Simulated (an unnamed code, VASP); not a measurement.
**MgCdSeS in two plane-wave programs**

One calculation is typed for both programs; each brings its own data sets and cutoff. How far apart do they land? The cell is invented: As first built, before any earlier steps moved the atoms: it takes the ZnCdSeS structure with some of its atoms replaced by other elements, volume scaled by an estimate. It may not be a known or stable phase. The cell comes out of the VASP series on this material, whose earlier steps may have relaxed, scaled or displaced it; both programs get it as it stands.

Program: the unnamed code. Level of theory: plane waves, with VASP 6.6.1 beside it; single point at PBE with D3(BJ), band structure at PBE with D3(BJ), spin-orbit coupling and dielectric response at PBE with D3(BJ). Results are calculated unless marked as measured.

### 1. The starting structure

The structure is trigonal, space group P3m1 (No. 156). Conventional cell: a = 4.148 Å, b = 4.148 Å, c = 6.786 Å, α = 90.00°, β = 90.00°, γ = 120.00°. Nearest to Cd lie 1 S at 2.54 Å and 3 Se at 2.61 Å. Nearest to Se lie 1 Mg at 2.57 Å and 3 Cd at 2.61 Å. S has 3 Mg at 2.48 Å and 1 Cd at 2.54 Å nearest. Mg has 3 S at 2.48 Å and 1 Se at 2.57 Å nearest. As first built, before any earlier steps moved the atoms: sites of the ZnCdSeS structure (space group 156) filled with other elements, volume scaled by an estimate. Farther neighbours and most contacts between anions are not listed.

### 2. The unnamed code: single point, PBE with D3(BJ)

The unnamed code runs on its default PAW (the set named soft_2) files.

A single point gives forces, pressure and levels at one fixed geometry, so differences don't come from the geometry; what else differs is listed under the comparison.

Contents of input.yaml:

```yaml
crystal:
  lattice:
    - [4.1477180915, -3.5e-09, 0.0]
    - [-2.0738595516, 3.5920294095, 0.0]
    - [0.0, 0.0, 6.7863525304]
  atoms:
    - { symbol: Cd, position: [0.0, 0.0, 0.5157483855] }
    - { symbol: Se, position: [0.33333333, 0.66666667, 0.3624382654] }
    - { symbol: S, position: [0.0, 0.0, 0.8895062893] }
    - { symbol: Mg, position: [0.33333333, 0.66666667, 0.9843070599] }
hamiltonian:
  xc: pbe
  pseudopotentials: { kind: paw }
  dispersion: d3bj
kpoints:
  mp_grid: { grid: [9, 9, 5] }
scf:
  occupations: { method: tetrahedron }
output:
  forces: true
  stress: true
```

Launch:

```
$ dft run input.yaml --threads 2 --pin off --max-ram 4608MiB --backend cpu --events-out ev --progress --plain --runs-dir out
```

Numbers of over 12 decimals in the logs are rounded to 6 here.

What it wrote:

```text
Warning: output.forces, output.stress, relax.cell or npt_langevin: where a Kohn–Sham band that disperses or a degenerate level is filled in part under the method tetrahedron, the forces or the stress that this run publishes need not agree with its energy (scf.occupations.method in the input reference, under Limitations); prefer a smearing scheme for the forces or the stress
Warning: the atoms were moved onto the symmetric positions of the space group found under crystal.symmetry.tolerance 1.0e-5 (fractional; no operation is sought that the atoms, as they stand in a round, miss by more than twice it, and no atom is moved by as much as it), and the run uses the moved positions. Before a round's move an operation carried an atom to 2.07e-8 Å from where it should land, the largest such dist [...]
Engine: dft, aarch64-unknown-linux-gnu
Pseudopotentials: kind: paw
Pseudopotential: Cd, paw, valence charge 20, recommended cutoff 420 eV (normal), Cd.paw
Pseudopotential: Se, paw, valence charge 16, recommended cutoff 420 eV (normal), Se.paw
Pseudopotential: S, paw, valence charge 6, recommended cutoff 420 eV (normal), S.paw
Pseudopotential: Mg, paw, valence charge 10, recommended cutoff 420 eV (normal), Mg.paw
Functional definition: PBE
  parameter kappa = 0.804
  parameter beta = 0.066725
  exchange = pbe_x(kappa = kappa, mu = beta*pi^2/3)
  correlation = pbe_c(beta = beta)
Crystal: 4 atoms, lattice volume = 101.108 Å³
Basis set: ecut = 420 eV, 1973 PW (Γ), exchange–correlation on 60×60×96 points (8 copies of the dense FFT grid, shifted against one another)
Bands: 32, of which v1, the nominal top of the filled ones, is band 26 counted from 1 (25 counted from 0)
Symmetry: 6 space group operations
Space group: P3m1 (ITA 156), of the structure as read, at distance tolerance 4.7e-5 Å
k-points: 50 of 405 (time reversal used)
Non-local potential: Cd, projectors of the file, l = 0: 3, l = 1: 2, l = 2: 2, l = 3: 1
Non-local potential: Se, projectors of the file, l = 0: 2, l = 1: 2, l = 2: 3, l = 3: 1
Non-local potential: S, projectors of the file, l = 0: 2, l = 1: 2, l = 2: 2
Non-local potential: Mg, projectors of the file, l = 0: 3, l = 1: 2, l = 2: 1
PAW form: soft (Blöchl's): semilocal exchange-correlation on the pseudo side does not see the compensation charge
PAW one-centre angular grid: Cd, 590 points (default); XC on 64 Gauss nodes
PAW one-centre angular grid: Se, 590 points (default); XC on 64 Gauss nodes
PAW one-centre angular grid: S, 110 points (default); XC on 64 Gauss nodes
PAW one-centre angular grid: Mg, 110 points (default); XC on 64 Gauss nodes
Initial density: superposition of atomic densities (neutral atoms: chi_scale 0, normalization atom), corrected by the library's trained network
Initial wavefunctions: pseudopotential atomic-orbital guess
Functional: x = pbe(κ = 0.804, μ = 0.219515), c = pbe(β = 0.066725)
SCF iter   1: F=—  HF=-16554.511904 eV  |F-HF|=—  |Δ(HF+E_count)|=         —  Δρ=8.62e-4  dr2=2.16e-3  ethr=1.77e-3  ⟨swp⟩=6.2  Hψ=6622  notcnv=0
preconditioner: auto → Resta (q_TF=auto, 2.442 Å⁻¹)  ε∞=3.8  [insulator: Δε(μ)=1.427 eV  Ē_g=11.180 eV  n_scr=22 (ndim 8)  ℏωp=18.8 eV  f_vac=0.121  ε∞_Penn≈3.8]
SCF iter   2: F=—  HF=-16554.512554 eV  |F-HF|=—  |Δ(HF+E_count)|=   6.50e-4  Δρ=4.61e-4  dr2=5.64e-4  ethr=4.15e-6  ⟨swp⟩=2.6  Hψ=2930  notcnv=0  defer=80
SCF iter   3: F=—  HF=-16554.512497 eV  |F-HF|=—  |Δ(HF+E_count)|=   5.70e-5  Δρ=2.03e-4  dr2=7.05e-5  ethr=1.08e-6  ⟨swp⟩=3.6  Hψ=2754  notcnv=0  defer=80
SCF iter   4: F=—  HF=-16554.512493 eV  |F-HF|=—  |Δ(HF+E_count)|=   3.56e-6  Δρ=8.09e-5  dr2=1.33e-5  ethr=1.36e-7  ⟨swp⟩=3.0  Hψ=2582  notcnv=0  defer=80
SCF iter   5: F=—  HF=-16554.512498 eV  |F-HF|=—  |Δ(HF+E_count)|=   4.30e-6  Δρ=2.63e-5  dr2=1.35e-6  ethr=2.55e-8  ⟨swp⟩=3.0  Hψ=2840  notcnv=0  defer=80
SCF iter   6: F=—  HF=-16554.512498 eV  |F-HF|=—  |Δ(HF+E_count)|=   2.40e-7  Δρ=9.81e-6  dr2=1.40e-7  ethr=2.60e-9  ⟨swp⟩=3.0  Hψ=2891  notcnv=0  defer=80
SCF iter   7: F=-16554.512498 eV  HF=-16554.512498 eV  |F-HF|=2.69e-8  |Δ(HF+E_count)|=   1.62e-7  Δρ=4.93e-6  dr2=2.63e-8  ethr=1.92e-10  ⟨swp⟩=6.0  Hψ=6512  notcnv=0
SCF 1 converged in 7 iterations: F = -16554.512498 eV  dr2 = 2.63e-8
  greatest PAW one-centre occupation: 1.000 electrons in one spin orbital (limit 2), on the Cd atom at site 0 (counted from 0), in its partial waves of l = 0
SCF converged after 7 iterations
Stability not checked: this state was not tested for a lower state beside it, because cold or Methfessel-Paxton smearing, or corrected tetrahedra, fill the levels in a way that the test cannot read (fill_not_monotonic; see scf.lower_state_search)
Free energy (F): -16554.512498 eV
Harris-Foulkes:  -16554.512498 eV  (|F-HF|=2.69e-8)
Internal energy: -16554.512498 eV  (E = F + TS)
E sigma→0 (E₀):  -16554.512498 eV
Fermi energy:    6.118623 eV
--- Per-component energies (eV) ---
  E_band       = -1276.915265
  E_kinetic    = 808.167486
  E_local      = -9019.487469  (includes V_loc(G=0)·N_el)
  E_nonlocal   = -439.037884
  E_hartree    = 4086.718779
  E_xc         = -408.344711
  E_vxc        = -446.327225  (∫ρ·V_xc dr)
  E_paw        = -6887.159250  (= ΣΔE_a)
  E_vpaw       = -353.673503  (= ΣTr[D̂ρ^β])
  E_aug_tail   = -0.000576  (compensation charges beyond the density's cutoff)
  E_ewald      = -4694.186549
  E_disp       = -1.182325  (pairwise vdW)
  E_smearing   = -0.000000  (= −TS)
  E_closure    = 0.000000  (closes the sum)
  Σ components = -16554.512498   (vs F -16554.512498, Δ=0.00e0)
--- Forces (eV/Å), atoms counted from 1 ---
  atom   1  Cd     0.00000000    -0.00000000    -0.00258003
  atom   2  Se     0.00000000     0.00000000     0.04516272
  atom   3  S      0.00000000    -0.00000000    -0.03246348
  atom   4  Mg     0.00000000     0.00000000    -0.01013906
  max |Σ_I F_I| component: 1.98e-5 eV/Å
--- Stress (GPa, compression-positive) ---
        0.089721       0.000000      -0.000000
        0.000000       0.089721      -0.000000
       -0.000000      -0.000000       0.008809
  P = ⅓ Tr σ = 0.0628 GPa (0.628 kbar)
--- Band table (eV; the first three rows and the last of 50) ---
  k-point 0: bands = [... 22 lower, 4.4785, 5.5533, 6.1186, 6.1186, 7.5808, 9.2980, 12.3530, 12.3530, ... 2 higher]
  k-point 1: bands = [... 22 lower, 4.4976, 4.9578, 6.0914, 6.0914, 8.1528, 9.3650, 12.2311, 12.3520, ... 2 higher]
  k-point 2: bands = [... 22 lower, 4.5299, 4.5299, 6.0462, 6.0462, 8.9167, 9.4942, 11.7931, 12.4007, ... 2 higher]
  k-point 49: bands = [... 22 lower, 3.0878, 3.8449, 4.6441, 4.7540, 9.9454, 10.7064, 10.9927, 12.2143, ... 2 higher]
```

Run time: 7.7 s. Hardware: 2 threads of Arm Neoverse V1, shared host; peak memory 0.42 GiB; 15 s of CPU time.

Reading the cycles: dr2 is the Hartree energy of the density residual (eV), the measure of convergence; HF is the Harris–Foulkes estimate of the energy, which meets the free energy F at convergence.

The run ends at a pressure of 0.06 GPa, with forces up to 0.045 eV/Å.

### 3. VASP: single point, PBE with D3(BJ)

The same cell, functional, mesh and smearing now go to VASP, with its own data sets and cutoff.

Lines of VASP's logs that name or quote its potential files are left out.

Contents of INCAR:

```
SYSTEM = MgCdSeS
PREC = Accurate
ENCUT = 400
EDIFF = 1E-06
NELM = 100
ISMEAR = -5
SIGMA = 0.05
LREAL = .FALSE.
ALGO = Normal
GGA = PE
IVDW = 12
NBANDS = 27
LORBIT = 11
LWAVE = .FALSE.
LCHARG = .FALSE.
KPAR = 2
NEDOS = 2001
```

Contents of POSCAR:

```
MgCdSeS
1.0
    4.1477180915     -0.0000000035      0.0000000000
   -2.0738595516      3.5920294095      0.0000000000
    0.0000000000      0.0000000000      6.7863525304
Cd Se S Mg
1 1 1 1
Direct
    0.0000000000      0.0000000000      0.5157483855
    0.3333333300      0.6666666700      0.3624382654
    0.0000000000      0.0000000000      0.8895062893
    0.3333333300      0.6666666700      0.9843070599
```

Contents of KPOINTS:

```
Automatic mesh
0
Gamma
9 9 5
0 0 0
```

The projector-augmented-wave data sets are Cd, Se, S and Mg (PBE family, release 64).

Launch:

```
$ mpirun -np 2 vasp_std
```

What it wrote:

```text
[banner, memory and clock lines left out]
running    2 mpi-ranks, on    1 nodes
 distrk:  each k-point on    1 cores,    2 groups
 distr:  one band on    1 cores,    1 groups

 POSCAR found type information on POSCAR CdSeS Mg
 POSCAR found :  4 types and       4 ions
 LDA part: xc-table for (Slater+PW92), standard interpolation
 POSCAR, INCAR and KPOINTS ok, starting setup
 FFT: planning ... GRIDC
 FFT: planning ... GRID_SOFT
 FFT: planning ... GRID
 WAVECAR not read
 entering main loop
       N       E                     dE             d eps       ncg     rms          rms(c)
DAV:   1     0.118227305472E+03    0.11823E+03   -0.95346E+03  2724   0.668E+02
DAV:   2    -0.812132485911E+01   -0.12635E+03   -0.12041E+03  3266   0.183E+02
DAV:   3    -0.146765819810E+02   -0.65553E+01   -0.65242E+01  3299   0.413E+01
DAV:   4    -0.147240826883E+02   -0.47501E-01   -0.47489E-01  3245   0.364E+00
DAV:   5    -0.147246427963E+02   -0.56011E-03   -0.56009E-03  3214   0.390E-01    0.784E+00
DAV:   6    -0.138032658547E+02    0.92138E+00   -0.14217E+00  3123   0.898E+00    0.632E+00
DAV:   7    -0.137634427177E+02    0.39823E-01   -0.58598E-01  3238   0.322E+00    0.318E+00
DAV:   8    -0.137690985296E+02   -0.56558E-02   -0.42545E-02  3053   0.168E+00    0.586E-01
DAV:   9    -0.137699127935E+02   -0.81426E-03   -0.69777E-03  2980   0.768E-01    0.991E-02
DAV:  10    -0.137702911659E+02   -0.37837E-03   -0.92904E-04  3067   0.237E-01    0.867E-02
DAV:  11    -0.137705292775E+02   -0.23811E-03   -0.29210E-04  2971   0.786E-02    0.346E-02
DAV:  12    -0.137705464073E+02   -0.17130E-04   -0.54095E-05  3190   0.439E-02    0.105E-02
DAV:  13    -0.137705500887E+02   -0.36814E-05   -0.85827E-06  3052   0.181E-02    0.335E-03
DAV:  14    -0.137705503207E+02   -0.23202E-06   -0.58069E-07  2798   0.579E-03
   1 F= -.14952591E+02 E0= -.14952591E+02  d E =0.000000E+00
```

Hardware: 2 MPI ranks of AMD EPYC 7R43 (Zen 3), shared host.

Parts of OUTCAR (step 3):

```text
ion  position               nearest neighbor table
   1  0.000  0.000  0.516-   3 2.54   2 2.61   2 2.61   2 2.61
   2  0.333  0.667  0.362-   4 2.57   1 2.61   1 2.61   1 2.61
   3  0.000  0.000  0.890-   4 2.48   4 2.48   4 2.48   1 2.54
   4  0.333  0.667  0.984-   3 2.48   3 2.48   3 2.48   2 2.57

  LATTYP: Found a hexagonal cell.
 ALAT       =     4.1477180915
 C/A-ratio  =     1.6361653277

 Subroutine GETGRP returns: Found  6 space group operations
 (whereof  6 operations were pure point group operations)

The static configuration has the point symmetry C_3v.

 Found     50 irreducible k-points:

   k-points           NKPTS =     50   k-points in BZ     NKDIM =     50   number of bands    NBANDS=     27

   dimension x,y,z NGX =    28 NGY =   28 NGZ =   48
   dimension x,y,z NGXF=    56 NGYF=   56 NGZF=   96

   ENCUT  =  400.0 eV  29.40 Ry    5.42 a.u.   6.76  6.76 11.07*2*pi/ulx,y,z

   NELECT =      26.0000    total number of electrons

 k-points in reciprocal lattice and weights: Automatic mesh
   0.00000000  0.00000000  0.00000000       0.002
   0.11111111 -0.00000000  0.00000000       0.015
   0.22222222 -0.00000000  0.00000000       0.015
   0.33333333  0.00000000  0.00000000       0.015
   0.44444444 -0.00000000  0.00000000       0.015
   0.11111111  0.11111111  0.00000000       0.015
   0.22222222  0.11111111  0.00000000       0.030
   0.33333333  0.11111111  0.00000000       0.030
   0.44444444  0.11111111  0.00000000       0.015
[...]
-0.22222222 -0.44444444  0.40000000       0.030
   0.33333333  0.33333333  0.40000000       0.010

 average (electrostatic) potential at core
       1 -39.2708       2 -55.5761       3 -89.0031       4 -39.4938

 E-fermi :   1.5693

 k-point     1 :       0.0000    0.0000    0.0000
  band No.  band energies     occupation
    ...
      9      -0.0883      2.00000
     10      -0.0883      2.00000
     11       0.9895      2.00000
     12       1.5599      2.00000
     13       1.5599      2.00000
     14       3.0177      0.00000
     15       4.7270      0.00000
     16       7.7907      0.00000
     17       7.7907      0.00000
     18       7.9729      0.00000
    ...

 k-point     2 :       0.1111   -0.0000    0.0000
  band No.  band energies     occupation
    ...
      9      -0.4422      2.00000
     10      -0.1607      2.00000
     11       0.7202      2.00000
     12       1.0630      2.00000
     13       1.4502      2.00000
     14       3.6375      0.00000
     15       5.1573      0.00000
     16       7.4051      0.00000
     17       8.0026      0.00000
     18       8.1358      0.00000
    ...

 k-point     3 :       0.2222   -0.0000    0.0000
  band No.  band energies     occupation
    ...
      9      -1.1485      2.00000
     10      -0.3360      2.00000
     11      -0.2928      2.00000
     12       0.7815      2.00000
     13       1.1933      2.00000
     14       4.5074      0.00000
     15       5.6266      0.00000
     16       7.1247      0.00000
     17       7.5086      0.00000
     18       8.2666      0.00000
    ...

 Edisp (eV)   -1.18204

  Total       0.00351     0.00351    -0.03145    -0.00000    -0.00000     0.00000
  in kB       0.05557     0.05557    -0.49831    -0.00000    -0.00000     0.00000
  external pressure =       -0.13 kB  Pullay stress =        0.00 kB

  energy-cutoff  :      400.00
  volume of cell :      101.11
      direct lattice vectors                 reciprocal lattice vectors
     4.147718091 -0.000000003  0.000000000     0.241096424  0.139197113  0.000000000
    -2.073859552  3.592029409  0.000000000     0.000000000  0.278394157  0.000000000
     0.000000000  0.000000000  6.786352530     0.000000000  0.000000000  0.147354561

 POSITION                                       TOTAL-FORCE (eV/Angst)
 -----------------------------------------------------------------------------------
      0.00000      0.00000      3.50005        -0.000000     -0.000000      0.003531
     -0.00000      2.39469      2.45963        -0.000000     -0.000000      0.000424
      0.00000      0.00000      6.03650         0.000000      0.000000      0.005601
     -0.00000      2.39469      6.67985         0.000000      0.000000     -0.009555
 -----------------------------------------------------------------------------------
    total drift:                                0.000014     -0.000001      0.000164

  FREE ENERGIE OF THE ION-ELECTRON SYSTEM (eV)
  ---------------------------------------------------
  free  energy   TOTEN  =       -14.9525909048 eV

  energy  without entropy=      -14.9525909048  energy(sigma->0) =      -14.95259090

 total charge
# of ion       s       p       d       tot
------------------------------------------
    1        0.442   0.332   9.554  10.329
    2        1.439   2.444   0.020   3.904
    3        1.314   2.462   0.000   3.776
    4        0.161   0.135   0.035   0.331
--------------------------------------------------
tot          3.356   5.374   9.609  18.339

[... 3 further parts left out ...]
```

The run ends at a pressure of -0.01 GPa, with forces up to 0.0096 eV/Å.

### 4. Comparison

Known differences besides the PAW data sets themselves: the data sets hold 52 valence electrons in the unnamed code (default PAW (the set named soft_2) files) and 26 in VASP; the cutoff is 420 eV in the unnamed code and 400 eV in VASP; VASP leaves aspherical gradient terms in its spheres out (LASPH is not set), the unnamed code keeps them. Total energies have different zeros and are not compared.

Both answers:

```
              quantity  unnamed  VASP  difference
        pressure (GPa)    0.06  -0.01       +0.08
gap on the k mesh (eV)   1.462  1.458      +0.004
```

At this near-relaxed geometry the largest component of a force difference is 45 meV/Å. The unnamed code's pressure holds a Pulay correction of 0.02 GPa; VASP's holds none.

### 5. Looking for the cause

The difference is large enough to ask for its cause, so further runs change the set-up of one program at a time, as the table lists.

```
                                        run  r.m.s. force difference (meV/Å)
                                   as above                               17
   unnamed's larger PAW set (cutoff 760 eV)                               16
norm-conserving potentials (cutoff 1170 eV)                               17
```

Wall times of the further runs, in the table's order: the unnamed code 22 s and the unnamed code 38 s, on 2 threads of Arm Neoverse V1, shared host.

[end of part 1 of 2]

[Lines on the potential files, build, host, timing and source positions are cut from VASP's logs without a mark.]

[Logs are printed without paths, hosts, clocks, repeated set-up lines and the standing remarks that a program may print on its own settings, such as how far it seeks lower states.]

[Hosts, paths, dates, database ids (printed as entryN), source tags and the programs' standing remarks are cut or masked in the printed files.]
